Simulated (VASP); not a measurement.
# LiBH4 (I-43m) in VASP: further runs

The runs below take LiBH4 through single point, relaxation of cell and atoms, with PBE.

Program: VASP 6.6.1. These are calculated values, not measurements. Logs are shortened: lines on timing, memory, paths and dates and some standing lists are left out, and cuts for length are marked.

**1. The cell of the first run**

Symmetry: I-43m, No. 217, cubic system. The conventional cell has a = 8.848 Å, b = 8.848 Å, c = 8.848 Å, α = 90.00°, β = 90.00°, γ = 90.00°. Within 2.3 Å of Li (site symmetry 3m) lie 4 H at 1.75 to 1.76 Å. B (site symmetry 3m) has 4 H at 1.21 to 1.22 Å within 1.6 Å. Within 1.6 Å of H (site symmetry m) lie 1 B at 1.22 Å. H (site symmetry 3m) has 1 B at 1.21 Å within 1.6 Å.

**2. Single point, PBE**

Contents of INCAR:

```
ALGO     = Normal         # electronic algorithm
EDIFF    = 1E-7           # SCF threshold, eV
ENCUT    = 520            # plane-wave cutoff, eV
GGA      = PE             # functional
ISIF     = 2              # what is computed and relaxed
ISMEAR   = 0              # smearing method
LASPH    = True           # aspherical terms in the spheres
LCHARG   = True           # write CHGCAR
LELF     = True           # ELF
LREAL    = Auto         
LVHAR    = True         
LWAVE    = False          # write WAVECAR
NBANDS   = 38             # bands
NELM     = 100            # most SCF steps
PREC     = Accurate       # precision mode
SIGMA    = 0.1            # smearing width, eV
```

Contents of KPOINTS:

```
k-points
0
Gamma
  4 4 4
```

Contents of POSCAR:

```
LiBH4
1.0
   -4.4240903729      4.4240903729      4.4240903729
    4.4240903729     -4.4240903729      4.4240903729
    4.4240903729      4.4240903729     -4.4240903729
Li B H
4 4 16
Direct
    0.2777037393      0.0000000000      0.0000000000
    0.7222962607      0.7222962607      0.7222962607
    0.0000000000      0.2777037393      0.0000000000
    0.0000000000      0.0000000000      0.2777037393
    0.0000000000      0.6652811168      0.0000000000
    0.3347188832      0.3347188832      0.3347188832
    0.6652811168      0.0000000000      0.0000000000
    0.0000000000      0.0000000000      0.6652811168
    0.1634388106      0.7598307273      0.0000000000
    0.4036080834      0.2401692727      0.2401692727
    0.5070145005      0.0000000000      0.0000000000
    0.1634388106      0.0000000000      0.7598307273
    0.8365611894      0.5963919166      0.8365611894
    0.4929854995      0.4929854995      0.4929854995
    0.5963919166      0.8365611894      0.8365611894
    0.8365611894      0.8365611894      0.5963919166
    0.0000000000      0.5070145005      0.0000000000
    0.2401692727      0.4036080834      0.2401692727
    0.7598307273      0.1634388106      0.0000000000
    0.0000000000      0.1634388106      0.7598307273
    0.0000000000      0.7598307273      0.1634388106
    0.2401692727      0.2401692727      0.4036080834
    0.7598307273      0.0000000000      0.1634388106
    0.0000000000      0.0000000000      0.5070145005
```

Potentials or basis: VASP PAW PBE potentials, release 64 (Li_sv, B, H).

Command:

```console
$ cat potpaw_PBE.64/Li_sv/POTCAR potpaw_PBE.64/B/POTCAR potpaw_PBE.64/H/POTCAR > POTCAR
$ mpirun -np 1 vasp_std > vasp.out
```

OUTCAR:

```text
EDIFF = 1E-7
   ENCUT = 520
   GGA = PE
   ISIF = 2
   ISMEAR = 0
   LASPH = True
   LREAL = Auto
   NELM = 100
   PREC = Accurate

 ion  position               nearest neighbor table
   1  0.278  0.000  0.000-
   2  0.722  0.722  0.722-
   3  0.000  0.278  0.000-
   4  0.000  0.000  0.278-
   5  0.000  0.665  0.000-  17 1.21  13 1.22   9 1.22  21 1.22
   6  0.335  0.335  0.335-  14 1.21  10 1.22  18 1.22  22 1.22
   7  0.665  0.000  0.000-  11 1.21  15 1.22  19 1.22  23 1.22
   8  0.000  0.000  0.665-  24 1.21  16 1.22  20 1.22  12 1.22
   9  0.163  0.760  0.000-   5 1.22
  10  0.404  0.240  0.240-   6 1.22
  11  0.507  0.000  0.000-   7 1.21
  12  0.163  0.000  0.760-   8 1.22
  13  0.837  0.596  0.837-   5 1.22
  14  0.493  0.493  0.493-   6 1.21
[... 8 lines left out ...]
  23  0.760  0.000  0.163-   7 1.22
  24  0.000  0.000  0.507-   8 1.21

  LATTYP: Found a body centered cubic cell.
 ALAT       =     8.8481807458

  Lattice vectors:

 A1 = (  -4.4240903729,   4.4240903729,   4.4240903729)
 A2 = (   4.4240903729,  -4.4240903729,   4.4240903729)
 A3 = (   4.4240903729,   4.4240903729,  -4.4240903729)

Analysis of symmetry for initial positions (statically):
=====================================================================
 Subroutine PRICEL returns:
 Original cell was already a primitive cell.

 Routine SETGRP: Setting up the symmetry group for a
 body centered cubic supercell.

 Subroutine GETGRP returns: Found 24 space group operations
 (whereof 24 operations were pure point group operations)
 out of a pool of 48 trial point group operations.

The static configuration has the point symmetry T_d .

Analysis of symmetry for dynamics (positions and initial velocities):
=====================================================================
 Subroutine PRICEL returns:
 Original cell was already a primitive cell.

 Routine SETGRP: Setting up the symmetry group for a
 body centered cubic supercell.

 Subroutine GETGRP returns: Found 24 space group operations
 (whereof 24 operations were pure point group operations)
 out of a pool of 48 trial point group operations.

The dynamic configuration has the point symmetry T_d .

 Subroutine INISYM returns: Found 24 space group operations
 (whereof 24 operations are pure point group operations),
 and found     1 'primitive' translations

----------------------------------------------------------------------------------------

                                     Primitive cell

  volume of cell :     346.3634

  direct lattice vectors                    reciprocal lattice vectors
    -4.424090373  4.424090373  4.424090373     0.000000000  0.113017583  0.113017583
     4.424090373 -4.424090373  4.424090373     0.113017583  0.000000000  0.113017583
     4.424090373  4.424090373 -4.424090373     0.113017583  0.113017583  0.000000000

  length of vectors
     7.662749303  7.662749303  7.662749303     0.159830998  0.159830998  0.159830998

  position of ions in fractional coordinates (direct lattice)
     0.277703739  0.000000000  0.000000000
     0.722296261  0.722296261  0.722296261
     0.000000000  0.277703739  0.000000000
     0.000000000  0.000000000  0.277703739
     0.000000000  0.665281117  0.000000000
     0.334718883  0.334718883  0.334718883
[... 16 lines left out ...]
     0.759830727  0.000000000  0.163438811
     0.000000000  0.000000000  0.507014500

  ion indices of the primitive-cell ions
   primitive index   ion index
                 1           1
                 2           2
                 3           3
                 4           4
                 5           5
                 6           6
[... 16 lines left out ...]
                23          23
                24          24

----------------------------------------------------------------------------------------

 KPOINTS: k-points

Automatic generation of k-mesh.
 Grid dimensions read from file:
 generate k-points for:    4    4    4

 Generating k-lattice:

  Cartesian coordinates                     Fractional coordinates (reciprocal lattice)
     0.000000000  0.028254396  0.028254396     0.250000000  0.000000000  0.000000000
     0.028254396  0.000000000  0.028254396     0.000000000  0.250000000  0.000000000
     0.028254396  0.028254396  0.000000000     0.000000000  0.000000000  0.250000000

  Length of vectors
     0.039957750  0.039957750  0.039957750

  Shift w.r.t. Gamma in fractional coordinates (k-lattice)
     0.000000000  0.000000000  0.000000000

 Subroutine IBZKPT returns following result:
 ===========================================

 Found      8 irreducible k-points:

 Following reciprocal coordinates:
            Coordinates               Weight
  0.000000  0.000000  0.000000      1.000000
  0.250000  0.000000  0.000000     12.000000
  0.500000  0.000000  0.000000      6.000000
  0.250000  0.250000  0.000000     24.000000
  0.250000  0.250000  0.250000      2.000000
 -0.250000  0.250000  0.250000      6.000000
  0.500000  0.500000  0.250000     12.000000
  0.500000  0.500000  0.500000      1.000000
   k-points           NKPTS =      8   k-points in BZ     NKDIM =      8   number of bands    NBANDS=     38
   number of dos      NEDOS =    301   number of ions     NIONS =     24
   total plane-waves  NPLWV = 216000
   dimension x,y,z NGX =    60 NGY =   60 NGZ =   60
   dimension x,y,z NGXF=   120 NGYF=  120 NGZF=  120
   ions per type =               4   4  16
   NGX,Y,Z   is equivalent  to a cutoff of  13.02, 13.02, 13.02 a.u.
   NGXF,Y,Z  is equivalent  to a cutoff of  26.03, 26.03, 26.03 a.u.
 SYSTEM =  unknown system
   PREC   = accura    normal or accurate (medium, high low for compatibility)
   ISTART =      0    job   : 0-new  1-cont  2-samecut
   ICHARG =      2    charge: 1-file 2-atom 10-const
   ISPIN  =      1    spin polarized calculation?
   LNONCOLLINEAR =      F non collinear calculations
   LSORBIT =      F    spin-orbit coupling
   LASPH  =      T    aspherical Exc in radial PAW
   ENCUT  =  520.0 eV  38.22 Ry    6.18 a.u.  14.25 14.25 14.25*2*pi/ulx,y,z
   NELM   =    100;   NELMIN=  2; NELMDL= -5     # of ELM steps
   EDIFF  = 0.1E-06   stopping-criterion for ELM
   LREAL  =      T    real-space projection
   EDIFFG = 0.1E-05   stopping-criterion for IOM
   NSW    =      0    number of steps for IOM
   IBRION =     -1    ionic relax: 0-MD 1-quasi-New 2-CG
   NFREE  =      0    steps in history (QN), initial steepest desc. (CG)
   ISIF   =      2    stress and relaxation
   ISYM   =      2    0-nonsym 1-usesym 2-fastsym
   POTIM  = 0.5000    time-step for ionic-motion
   TEBEG  =    0.0;   TEEND  =   0.0 temperature during run
   PSTRESS=    0.0 pullay stress
   NELECT =      40.0000    total number of electrons
   NUPDOWN=      -1.0000    fix difference up-down
   EMIN   =  10.00;   EMAX   =-10.00  energy-range for DOS
   EFERMI =   0.00;   METHOD = LEGACY
   ISMEAR =     0;   SIGMA  =   0.10  broadening in eV -4-tet -1-fermi 0-gaus
   EFERMI_NEDOS =   21; number of points for ismear=-14 and -15
   IALGO  =     38    algorithm
   IMIX   =      4    mixing-type and parameters
     AMIX     =   0.40;   BMIX     =  1.00
     AMIX_MAG =   1.60;   BMIX_MAG =  1.00
  volume/ion in A,a.u.               =      14.43        97.39
  Fermi-wavevector in a.u.,A,eV,Ry     =   0.797231  1.506548  8.647554  0.635577
  Thomas-Fermi vector in A             =   1.903908
   LORBIT       =      0    0 simple, 1 ext, 2 COOP (PROOUT), +10 PAW based schemes
   GGA     = PE    functional components
   LHFCALC =     F    Hartree Fock is set to
   AEXX    =    0.0000 exact exchange contribution
   IVDW    =     0    specifies the selected vdW correction
   LEPSILON=     F    determine dielectric tensor
   LRPA    =     F    only Hartree local field effects (RPA)
 non-spin polarized calculation
 Gauss-broadening in eV      SIGMA  =   0.10
  energy-cutoff  :      520.00
  volume of cell :      346.36
 maximum number of plane-waves:      9405
 NGX is ok and might be reduce to    60
   NGX = 29   NGY = 29   NGZ = 29

 number of electron      39.9999993 magnetization

 Free energy of the ion-electron system (eV)
  ---------------------------------------------------
  ext. energy  EPLUGINS =         0.00000000
  ---------------------------------------------------
  free energy    TOTEN  =       -94.89179310 eV

  energy without entropy =      -94.89179310  energy(sigma->0) =      -94.89179310

 E-fermi :  -4.8111     XC(G=0):  -5.4186

 val. band max:       -5.3657107880   @ k =   0.0000   0.0000   0.0000
 cond. band min:       0.7882899878   @ k =   0.5000   0.5000   0.5000
 fundamental gap:      6.1540007758
 Fermi energy:        -4.8110765485

 k-point     1 :       0.0000    0.0000    0.0000
  band No.  band energies     occupation
      1     -48.3027      2.00000
      2     -48.3013      2.00000
      3     -48.3013      2.00000
      4     -48.3013      2.00000
      5     -11.1654      2.00000
      6     -10.7075      2.00000
[... 24 lines left out ...]
     31       4.2098      0.00000
     32       4.2099      0.00000

 k-point     2 :       0.2500    0.0000    0.0000
  band No.  band energies     occupation
      1     -48.3026      2.00000
      2     -48.3013      2.00000
      3     -48.3013      2.00000
      4     -48.3013      2.00000
      5     -11.1097      2.00000
      6     -10.7547      2.00000
[... 24 lines left out ...]
     31       3.8616      0.00000
     32       4.0083      0.00000
[... 173 lines left out ...]
     31       3.8492      0.00000
     32       3.9305      0.00000

 k-point     8 :       0.5000    0.5000    0.5000
  band No.  band energies     occupation
      1     -48.3026      2.00000
      2     -48.3013      2.00000
      3     -48.3013      2.00000
      4     -48.3013      2.00000
      5     -10.8543      2.00000
      6     -10.8303      2.00000
[... 24 lines left out ...]
     31       3.7115      0.00000
     32       3.7115      0.00000
 [bands above 32 left out]

------------------------ aborting loop because EDIFF is reached ----------------------------------------

  FORCE on cell =-STRESS in cart. coord.  units (eV):
  Direction    XX          YY          ZZ          XY          YZ          ZX
  --------------------------------------------------------------------------------------
  -------------------------------------------------------------------------------------
  Total        0.6389259      0.6389259      0.6389259      0.0000000      0.0000000     -0.0000000
  in kB        2.9554875      2.9554875      2.9554875      0.0000000      0.0000000     -0.0000000
  external PRESSURE =       2.9554875 kB  Pullay stress =       0.0000000 kB

 VOLUME and BASIS-vectors are now :
 -----------------------------------------------------------------------------
  energy-cutoff  :      520.00
  volume of cell :      346.36
      direct lattice vectors                 reciprocal lattice vectors
    -4.424090373  4.424090373  4.424090373     0.000000000  0.113017583  0.113017583
     4.424090373 -4.424090373  4.424090373     0.113017583  0.000000000  0.113017583
     4.424090373  4.424090373 -4.424090373     0.113017583  0.113017583  0.000000000

 POSITION                                       TOTAL-FORCE (eV/Angst)
 -----------------------------------------------------------------------------------
     -1.22859      1.22859      1.22859         0.004300     -0.004300     -0.004300
      3.19550      3.19550      3.19550         0.004300      0.004300      0.004300
      1.22859     -1.22859      1.22859        -0.004300      0.004300     -0.004300
      1.22859      1.22859     -1.22859        -0.004300     -0.004300      0.004300
      2.94326     -2.94326      2.94326        -0.001756      0.001756     -0.001756
      1.48083      1.48083      1.48083         0.001756      0.001756      0.001756
[... 16 lines left out ...]
     -2.63849      4.08463      2.63849        -0.001424     -0.032289      0.001424
      2.24308      2.24308     -2.24308         0.009016      0.009016     -0.009016
 -----------------------------------------------------------------------------------
    total drift:                               -0.000002     -0.000002     -0.000003

  FREE ENERGIE OF THE ION-ELECTRON SYSTEM (eV)
  ---------------------------------------------------
  free  energy   TOTEN  =       -94.8917931027 eV

  energy  without entropy=      -94.8917931027  energy(sigma->0) =      -94.89179310
```

Run time: 1.9 min. Hardware: 1 thread of Intel Xeon 6975P-C (Granite Rapids), shared host; peak memory 0.51 GiB.

What came out:

```yaml
Free_energy: -94.8918 eV
Largest_force: 0.032 eV/Å
Band_gap_on_the_k_mesh: 6.15 eV, indirect (least direct gap 6.34 eV)
```

Forces on the atoms (eV/Å):
```
Li   0.004 -0.004 -0.004
Li   0.004  0.004  0.004
Li  -0.004  0.004 -0.004
Li  -0.004 -0.004  0.004
B   -0.002  0.002 -0.002
B    0.002  0.002  0.002
B    0.002 -0.002 -0.002
B   -0.002 -0.002  0.002
H    0.001 -0.001 -0.032
H    0.032 -0.001 -0.001
H   -0.009  0.009  0.009
H    0.001 -0.032 -0.001
H    0.001  0.032  0.001
H   -0.009 -0.009 -0.009
H    0.032  0.001  0.001
H    0.001  0.001  0.032
H    0.009 -0.009  0.009
H   -0.001  0.032 -0.001
H   -0.001  0.001 -0.032
H   -0.032  0.001 -0.001
H   -0.032 -0.001  0.001
H   -0.001 -0.001  0.032
H   -0.001 -0.032  0.001
H    0.009  0.009 -0.009
```

Caveat: the cutoff is under 1.25 times the usual one of these potentials, so pressure, stress and relaxed cells hold a basis-set (Pulay) error. A k mesh can miss the band edges.

(Continued in part 2 of 2.)
